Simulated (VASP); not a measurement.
The system is TiBr3.

```
Ti Br
1.0
     3.23900    1.87004    6.21067
    -3.23900    1.87004    6.21067
     0.00000   -3.74008    6.21067
Ti Br
2 6
Direct
  0.66640 0.66640 0.66640
  0.33360 0.33360 0.33360
  0.92090 0.57210 0.26790
  0.57210 0.26790 0.92090
  0.26790 0.92090 0.57210
  0.07910 0.42790 0.73210
  0.42790 0.73210 0.07910
  0.73210 0.07910 0.42790
```

| Item | Value |
| --- | --- |
| Program | VASP 6.6.1 |
| Task | relaxation of cell and atoms |
| Functional | PBE |
| Potentials or basis | VASP PAW PBE potentials, release 64 (Ti_sv, Br) |
| Cutoff | 520 eV |
| k mesh | 6 × 6 × 6 |
| Occupations | gaussian, width 0.1 eV |
| Spin | no spin polarisation |

At the start: pressure 0.3 GPa; volume 28.21 Å³/atom.

**Question.** How do energy, volume and symmetry change on relaxing?

**Answer.** Over 28 steps the energy falls by 10.7 meV/atom and the volume is 30.69 Å³/atom (+8.8 %); space group R-3 (No. 148, to 0.05 Å).

Step by step:
| step | energy change (eV) | largest force (eV/Å) | pressure (GPa) | volume (Å³) |
| --- | --- | --- | --- | --- |
| 1 | 0.0000 | 0.0272 | 0.30 | 225.71 |
| 2 | -0.0184 | 0.0910 | -0.05 | 227.44 |
| 3 | -0.0277 | 0.2200 | -0.56 | 230.09 |
| 4 | -0.0381 | 0.1791 | -0.26 | 229.44 |
| 5 | -0.0431 | 0.1378 | 0.13 | 228.60 |
| 6 | -0.0475 | 0.1130 | 0.20 | 229.04 |
| 7 | -0.0565 | 0.0461 | 0.35 | 230.36 |
| 8 | -0.0563 | 0.1262 | 0.68 | 233.00 |
| 9 | -0.0594 | 0.0563 | 0.51 | 231.66 |
| 10 | -0.0626 | 0.0337 | 0.36 | 232.90 |
| 11 | -0.0668 | 0.0327 | -0.09 | 236.64 |
| 12 | -0.0686 | 0.0329 | -0.09 | 236.97 |
| 13 | -0.0734 | 0.0361 | -0.09 | 237.93 |
| 14 | -0.0794 | 0.0480 | -0.07 | 239.84 |
| 15 | -0.0784 | 0.0835 | 0.00 | 243.54 |
| 16 | -0.0811 | 0.0583 | -0.03 | 241.39 |
| 17 | -0.0828 | 0.0287 | 0.16 | 241.72 |
| 18 | -0.0829 | 0.0319 | 0.22 | 241.82 |
| 19 | -0.0841 | 0.0232 | 0.16 | 242.84 |
| 20 | -0.0855 | 0.0066 | 0.03 | 245.00 |
| 21 | -0.0855 | 0.0053 | 0.00 | 245.66 |
| 22 | -0.0855 | 0.0062 | -0.01 | 245.90 |
| 23 | -0.0855 | 0.0059 | -0.02 | 245.81 |
| 24 | -0.0857 | 0.0044 | 0.00 | 245.65 |
| 25 | -0.0858 | 0.0119 | 0.07 | 245.18 |
| 26 | -0.0858 | 0.0081 | 0.06 | 245.35 |
| 27 | -0.0859 | 0.0164 | -0.02 | 245.69 |
| 28 | -0.0859 | 0.0098 | 0.01 | 245.56 |

Final structure:
```cif
data_structure
_symmetry_space_group_name_H-M 'P 1'
_symmetry_Int_Tables_number 1
_cell_length_a 7.8158
_cell_length_b 7.8158
_cell_length_c 7.8158
_cell_angle_alpha 48.491
_cell_angle_beta 48.491
_cell_angle_gamma 48.491
_cell_volume 245.56
loop_
_atom_site_label
_atom_site_type_symbol
_atom_site_fract_x
_atom_site_fract_y
_atom_site_fract_z
_atom_site_occupancy
Ti1 Ti 0.66670 0.66670 0.66670 1
Ti2 Ti 0.33330 0.33330 0.33330 1
Br1 Br 0.92663 0.57772 0.27537 1
Br2 Br 0.57772 0.27537 0.92663 1
Br3 Br 0.27537 0.92663 0.57772 1
Br4 Br 0.07337 0.42228 0.72462 1
Br5 Br 0.42228 0.72463 0.07337 1
Br6 Br 0.72462 0.07337 0.42228 1
```

The PBE cell relaxation behind this (8 atoms in its input) took 56 min on 4 MPI ranks of Intel Xeon Platinum 8488C (Sapphire Rapids). Launch command: `mpirun -np 4 vasp_std > vasp.out`. The host was shared, so the time is rough.
